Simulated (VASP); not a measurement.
## SnAs: the relaxed cell at several levels

Which functional gives the lattice of SnAs as experiment finds it, and is a dearer one worth its cost? The levels: LDA, PBEsol, r2SCAN, r2SCAN + rVV10, optB86b-vdW, PBEsol + D3(BJ) and HSE06. LASPH is on for some levels and off for others; the table marks which. The start is a computed cell from the Materials Project.

Calculated with VASP 6.6.1; LDA; plane waves and PAW (Sn_d, As), in the first sound run; inputs show where later runs differ.

**Measured values to reproduce.**

For SnAs, NaCl-type (rock salt) (crystal grown by two-step solid state reaction), “Detailed magneto-heat capacity analysis of SnAs topological superconductor” (2022, arxiv:2202.10664) gives, by powder XRD, Rietveld refinement: lattice constant a (cubic a) 5.721 Å [measurement temperature not stated, presumably room temperature].

Report form: the programs' logs are mostly left out.

### Step 1. The starting structure

Before any relaxation, the start is as follows. It takes space group Fm-3m (No. 225, cubic). Conventional cell: a = 5.754 Å, b = 5.754 Å, c = 5.754 Å, α = 90.00°, β = 90.00°, γ = 90.00°. Nearest to Sn lie 6 As at 2.88 Å. Nearest to As lie 6 Sn at 2.88 Å. Farther neighbours are not listed.

### Step 2. Relaxation with LDA, k-mesh 8×8×8

The start need not lie at this functional's minimum. ISIF = 3 frees volume, shape and positions, and EDIFFG sets the threshold on forces and stress at which the search stops. LDA, the lowest rung, knows the local density alone.

INCAR

```
SYSTEM = SnAs
PREC = Accurate
ENCUT = 520
EDIFF = 1E-06
NELM = 100
ISMEAR = -1
SIGMA = 0.05
LREAL = .FALSE.
ALGO = Normal
GGA = CA
NBANDS = 15
LORBIT = 11
LWAVE = .FALSE.
LCHARG = .FALSE.
KPAR = 2
IBRION = 2
NSW = 60
ISIF = 3
EDIFFG = -0.01
```

POSCAR

```
SnAs
1.0
    0.0000000000      2.8768709376      2.8768709376
    2.8768709376      0.0000000000      2.8768709376
    2.8768709376      2.8768709376      0.0000000000
Sn As
1 1
Direct
    0.5000000000      0.5000000000      0.5000000000
    0.0000000000      0.0000000000      0.0000000000
```

KPOINTS

```
Automatic mesh
0
Gamma
8 8 8
0 0 0
```

The projector-augmented-wave data sets are Sn_d and As (PBE family, release 64).

The run is started by

```console
$ mpirun -np 2 vasp_std
```

Run time: 19 s. Hardware: 2 MPI ranks of Intel Xeon Platinum 8259CL at 2.50GHz (Skylake/Cascade Lake), shared host; peak memory 0.32 GiB; 38 s of CPU time.

This run has no spin polarisation. Its electron count is odd, so without a moment it is a metal by construction. The k-mesh is coarse for a metal. The PAW data sets were made with PBE, though LDA sets exist; this is a small mismatch. The run keeps the 48 symmetry operations of its start, so it cannot find a distortion of lower symmetry.

The steps of the relaxation:

| step | energy less that of the first step (eV) | largest force (eV/Å) | pressure (GPa) | volume (Å³) |
| --- | --- | --- | --- | --- |
| 1 | 0.0000 | 0.0000 | -2.70 | 47.62 |
| 2 | -0.0114 | 0.0000 | 1.56 | 44.91 |
| 3 | -0.0157 | 0.0000 | 0.01 | 45.81 |

| conventional cell, symmetrised | before | after | change |
| --- | --- | --- | --- |
| a (Å) | 5.754 | 5.680 | -1.3 % |
| b (Å) | 5.754 | 5.680 | -1.3 % |
| c (Å) | 5.754 | 5.680 | -1.3 % |
| volume (Å³/atom) | 23.81 | 22.91 | -3.8 % |

The relaxed structure:

```xyz
2
Lattice="0.0000 2.8400 2.8400 2.8400 0.0000 2.8400 2.8400 2.8400 0.0000" Properties=species:S:1:pos:R:3 pbc="T T T"
Sn    2.8400    2.8400    2.8400
As    0.0000    0.0000    0.0000
```

This step gave:

- electrons: 19
- bands: 15
- irreducible k-points: 29
- symmetry operations: 48
- free energy (TOTEN): -10.08 eV
- energy at zero smearing: -10.08 eV
- Fermi energy: 6.918 eV
- pressure: 0.009293 GPa
- metallic: yes
- SCF cycles over all ionic steps: 27

It ends with forces that vanish by symmetry and a pressure of 0.01 GPa. The conventional cell has a = 5.680 Å.

### Step 3. Relaxation with PBEsol, k-mesh 8×8×8

This step: PBEsol; plane waves and PAW (Sn_d, As) (VASP 6.6.1).

PBEsol restores the gradient expansion of exchange and is tuned for the cells of solids.

INCAR, as its differences from that of step 2:

```diff
@@ -9,3 +9,3 @@
 ALGO = Normal
-GGA = CA
+GGA = PS
 NBANDS = 15
```

POSCAR is that of step 2.

KPOINTS is that of step 2.

The run is started by

```console
$ mpirun -np 2 vasp_std
```

Run time: 21 s. Hardware: 2 MPI ranks; peak memory 0.34 GiB.

The PAW data sets were made with PBE, which is usual practice but a small mismatch for other functionals.

The steps of the relaxation:

| step | energy less that of the first step (eV) | largest force (eV/Å) | pressure (GPa) | volume (Å³) |
| --- | --- | --- | --- | --- |
| 1 | 0.0000 | 0.0000 | -1.29 | 47.62 |
| 2 | -0.0026 | 0.0000 | 0.65 | 46.32 |
| 3 | -0.0035 | 0.0000 | 0.00 | 46.76 |

| conventional cell, symmetrised | before | after | change |
| --- | --- | --- | --- |
| a (Å) | 5.754 | 5.719 | -0.6 % |
| b (Å) | 5.754 | 5.719 | -0.6 % |
| c (Å) | 5.754 | 5.719 | -0.6 % |
| volume (Å³/atom) | 23.81 | 23.38 | -1.8 % |

Final coordinates:

```xyz
2
Lattice="0.0000 2.8594 2.8594 2.8594 0.0000 2.8594 2.8594 2.8594 0.0000" Properties=species:S:1:pos:R:3 pbc="T T T"
Sn    2.8594    2.8594    2.8594
As    0.0000    0.0000    0.0000
```

This step gave:

- free energy (TOTEN): -9.511 eV
- energy at zero smearing: -9.506 eV
- Fermi energy: 6.836 eV
- pressure: 0.003792 GPa
- SCF cycles over all ionic steps: 26

It ends at 23.38 Å³/atom, -1.8 % from the start, with 0.00 GPa left. The conventional cell has a = 5.719 Å.

### Step 4. Relaxation with r2SCAN, k-mesh 8×8×8

This step: r2SCAN; plane waves and PAW (Sn_d, As) (VASP 6.6.1).

r2SCAN adds the kinetic-energy density, costs more than a GGA and is run with LASPH.

INCAR, as its differences from that of step 3:

```diff
@@ -9,3 +9,4 @@
 ALGO = Normal
-GGA = PS
+METAGGA = R2SCAN
+LASPH = .TRUE.
 NBANDS = 15
```

POSCAR is that of step 3.

KPOINTS is that of step 3.

The run is started by

```console
$ mpirun -np 2 vasp_std
```

It took 38 s on 2 MPI ranks; peak memory 0.33 GiB.

Little changed from the start: no atom moved by 0.005 Å and no cell edge by 0.1 %.

It ends at 23.81 Å³/atom, under 0.05 % from the start, with 0.04 GPa left. The conventional cell has a = 5.754 Å.

### Step 5. Relaxation with r2SCAN + rVV10, k-mesh 8×8×8

This step: r2SCAN with rVV10; plane waves and PAW (Sn_d, As) (VASP 6.6.1).

LUSE_VDW switches on a nonlocal correlation term for dispersion.

INCAR, as its differences from that of step 4:

```diff
@@ -10,2 +10,6 @@
 METAGGA = R2SCAN
+LUSE_VDW = .TRUE.
+IVDW_NL = 2
+BPARAM = 11.95
+CPARAM = 0.0093
 LASPH = .TRUE.
```

POSCAR is that of step 4.

KPOINTS is that of step 4.

The run is started by

```console
$ mpirun -np 2 vasp_std
```

Wall time 3.5 min (2 MPI ranks); peak memory 0.56 GiB.

Relaxation path:

| step | energy less that of the first step (eV) | largest force (eV/Å) | pressure (GPa) | volume (Å³) |
| --- | --- | --- | --- | --- |
| 1 | 0.0000 | 0.0000 | -0.74 | 47.62 |
| 2 | -0.0009 | 0.0000 | 0.39 | 46.86 |
| 3 | -0.0012 | 0.0000 | 0.02 | 47.11 |

| conventional cell, symmetrised | before | after | change |
| --- | --- | --- | --- |
| a (Å) | 5.754 | 5.733 | -0.4 % |
| b (Å) | 5.754 | 5.733 | -0.4 % |
| c (Å) | 5.754 | 5.733 | -0.4 % |
| volume (Å³/atom) | 23.81 | 23.56 | -1.1 % |

Final coordinates:

```xyz
2
Lattice="0.0000 2.8666 2.8666 2.8666 0.0000 2.8666 2.8666 2.8666 0.0000" Properties=species:S:1:pos:R:3 pbc="T T T"
Sn    2.8666    2.8666    2.8666
As    0.0000    0.0000    0.0000
```

It ends at 23.56 Å³/atom, -1.1 % from the start, with 0.02 GPa left. The conventional cell has a = 5.733 Å. Against plain r2SCAN, the dispersion term moves a by -0.4 %.

### Step 6. Relaxation with optB86b-vdW, k-mesh 8×8×8

This step: optB86b-vdW; plane waves and PAW (Sn_d, As) (VASP 6.6.1).

optB86b-vdW pairs nonlocal correlation with a less repulsive exchange of B86b form.

INCAR, as its differences from that of step 5:

```diff
@@ -9,7 +9,7 @@
 ALGO = Normal
-METAGGA = R2SCAN
+GGA = MK
+AGGAC = 0
 LUSE_VDW = .TRUE.
-IVDW_NL = 2
-BPARAM = 11.95
-CPARAM = 0.0093
+PARAM1 = 0.1234
+PARAM2 = 1
 LASPH = .TRUE.
```

POSCAR is that of step 5.

KPOINTS is that of step 5.

The run is started by

```console
$ mpirun -np 2 vasp_std
```

Run time: 1.9 min. Hardware: 2 MPI ranks; peak memory 0.72 GiB; 3.7 min of CPU time.

It ends at 24.11 Å³/atom, +1.3 % from the start, with -0.02 GPa left. The conventional cell has a = 5.778 Å.

### Step 7. Relaxation with PBEsol + D3(BJ), k-mesh 8×8×8

This step: PBEsol with D3(BJ); plane waves and PAW (Sn_d, As) (VASP 6.6.1).

A dispersion term adds the long-range attraction that semilocal functionals lack. D3 with Becke-Johnson damping keeps a finite attraction at short range.

INCAR, as its differences from that of step 6:

```diff
@@ -9,8 +9,4 @@
 ALGO = Normal
-GGA = MK
-AGGAC = 0
-LUSE_VDW = .TRUE.
-PARAM1 = 0.1234
-PARAM2 = 1
-LASPH = .TRUE.
+GGA = PS
+IVDW = 12
 NBANDS = 15
```

POSCAR is that of step 6.

KPOINTS is that of step 6.

The run is started by

```console
$ mpirun -np 2 vasp_std
```

It took 22 s on 2 MPI ranks; peak memory 0.37 GiB; 43 s of CPU time.

It ends at 22.50 Å³/atom, -5.5 % from the start, with 0.00 GPa left. The conventional cell has a = 5.646 Å. Against plain PBEsol, the dispersion term moves a by -1.3 %.

### Step 8. Starting orbitals for the hybrid

This step: LDA; plane waves and PAW (Sn_d, As) (VASP 6.6.1).

A hybrid converges badly from random orbitals, so a cheap semilocal run writes a WAVECAR on the same mesh first.

INCAR

```
SYSTEM = SnAs
PREC = Accurate
ENCUT = 520
EDIFF = 1E-05
NELM = 100
ISMEAR = -1
SIGMA = 0.05
LREAL = .FALSE.
ALGO = Normal
GGA = CA
NBANDS = 15
LORBIT = 11
LWAVE = .TRUE.
LCHARG = .FALSE.
KPAR = 2
```

POSCAR is that of step 7.

KPOINTS

```
Automatic mesh
0
Gamma
4 4 4
0 0 0
```

The run is started by

```console
$ mpirun -np 2 vasp_std
```

Elapsed: 3.2 s, on 2 MPI ranks; peak memory 0.27 GiB.

At this level the cell is under a tension of 3.2 GPa, so at these settings it is away from equilibrium.

Numbers from this step:

```
SCF cycles              : 10
irreducible k-points    : 8
free energy (TOTEN)     : -10.11 eV
energy at zero smearing : -10.11 eV
Fermi energy            : 6.078 eV
pressure                : -3.241 GPa
```

### Step 9. Relaxation with HSE06, k-mesh 4×4×4

This step: HSE06; plane waves and PAW (Sn_d, As) (VASP 6.6.1).

HSE06 mixes in a quarter of exact exchange at short range, at far higher cost; in semiconductors this cures much of the gap error, while metals seldom gain.

INCAR

```
SYSTEM = SnAs
PREC = Accurate
ENCUT = 520
EDIFF = 1E-06
NELM = 100
ISMEAR = -1
SIGMA = 0.05
LREAL = .FALSE.
ALGO = Normal
LHFCALC = .TRUE.
AEXX = 0.25
GGA = PE
HFSCREEN = 0.2
LASPH = .TRUE.
NBANDS = 15
PRECFOCK = Fast
LORBIT = 11
LWAVE = .FALSE.
LCHARG = .FALSE.
KPAR = 2
IBRION = 2
NSW = 60
ISIF = 3
EDIFFG = -0.01
```

POSCAR is that of step 8.

KPOINTS is that of step 8.

The WAVECAR or CHGCAR of an earlier step is read.

The run is started by

```console
$ mpirun -np 2 vasp_std
```

Run time: 6.2 min. Hardware: 2 MPI ranks; peak memory 0.52 GiB.

The k-mesh is coarse for exact exchange; levels may shift by about 0.1 eV on a finer one.

It ends at 23.33 Å³/atom, -2.0 % from the start, with 0.00 GPa left. The conventional cell has a = 5.715 Å.

### Step 10. The cells as a table

This step: relaxed cells at several levels; plane waves and PAW (VASP 6.6.1).

Derived from the runs above.

Lengths are those of the conventional cell; cost is the wall time of each run, as given at its step, times its ranks, without the set-up around it; LASPH differs between rows, which moves results and costs too. Results by level, by row:

| level | volume (Å³/atom) | change from the start (%) | a (Å) | cost (core minutes) | LASPH |
| --- | --- | --- | --- | --- | --- |
| LDA | 22.91 | -3.8 | 5.68 | 0.64 | off |
| PBEsol | 23.38 | -1.8 | 5.719 | 0.7 | off |
| r2SCAN | 23.81 | 0 | 5.754 | 1.27 | on |
| r2SCAN + rVV10 | 23.56 | -1.1 | 5.733 | 7 | on |
| optB86b-vdW | 24.11 | 1.3 | 5.778 | 3.7 | on |
| PBEsol + D3(BJ) | 22.5 | -5.5 | 5.646 | 0.733 | off |
| HSE06 | 23.33 | -2 | 5.715 | 12.4 | on |

### Step 11. Summary of results

```
volume, LDA             : 22.91 Å³/atom
volume, PBEsol          : 23.38 Å³/atom
volume, r2SCAN          : 23.81 Å³/atom
volume, r2SCAN + rVV10  : 23.56 Å³/atom
volume, optB86b-vdW     : 24.11 Å³/atom
volume, PBEsol + D3(BJ) : 22.50 Å³/atom
volume, HSE06           : 23.33 Å³/atom
```

**Reading.** For SnAs the levels give volumes between 22.50 Å³/atom (PBEsol + D3(BJ)) and 24.11 Å³/atom (optB86b-vdW), a spread of 7.2 %, while the cost of the finished runs spans a factor of 19. Within 1 % of experiment on every length: LDA, PBEsol, r2SCAN, r2SCAN + rVV10, optB86b-vdW and HSE06. The nearest, PBEsol, is among the cheap ones. Thermal and zero-point expansion, often some tenths of a per cent in length, bear on this order: with the measured lengths lowered by an assumed 0.4 % the nearest becomes HSE06. The costs hold the number of ionic steps as well as the price of the functional. Adding rVV10 to r2SCAN changes the volume by -1.1 % (a by -0.4 %). Adding D3(BJ) to PBEsol changes the volume by -3.8 % (a by -1.3 %). Within 0.02 Å all end in space group Fm-3m; the runs can't lower the symmetry of the start. The k-sampling is coarse for a metal, so the Fermi level, pressures and the shape of the cell carry errors. LASPH is on for some levels and off for others, so differences between them are not the functional's alone. Each is a single relaxation on the plane waves of the start cell, so larger changes of volume carry a basis-set error that was not tested here.

Computed beside measured:

```
              quantity  measured             LDA          PBEsol          r2SCAN  r2SCAN + rVV10     optB86b-vdW  PBEsol + D3(BJ)           HSE06
lattice constant a (Å)     5.721  5.680 (-0.7 %)  5.719 (-0.0 %)  5.754 (+0.6 %)  5.733 (+0.2 %)  5.778 (+1.0 %)   5.646 (-1.3 %)  5.715 (-0.1 %)
```

Measured values from arxiv:2202.10664 (2022).

How well it matches: For the lattice constant a, of the levels listed nearest comes PBEsol (-0.0 %, good agreement) and farthest PBEsol + D3(BJ) (-1.3 %, fair agreement). The grades are ours: good and fair within 0.7 and 1.5 % for the lattice constant a. For lattice constants the calculation has a static lattice, without zero-point motion or thermal expansion.

[Lines on the potential files, build, host, timing and source positions are cut from VASP's logs without a mark.]

[Logs are printed without paths, hosts, clocks, repeated set-up lines and the standing remarks that a program may print on its own settings, such as how far it seeks lower states.]

[Hosts, paths, dates, database ids (printed as entryN), source tags and the programs' standing remarks are cut or masked in the printed files.]

[A measured line is paired with the nearest computed mode of its activity, which favours agreement.]

[In band tables of VASP the shares of atoms and orbitals are scaled to a sum of 1 inside the atoms' spheres.]
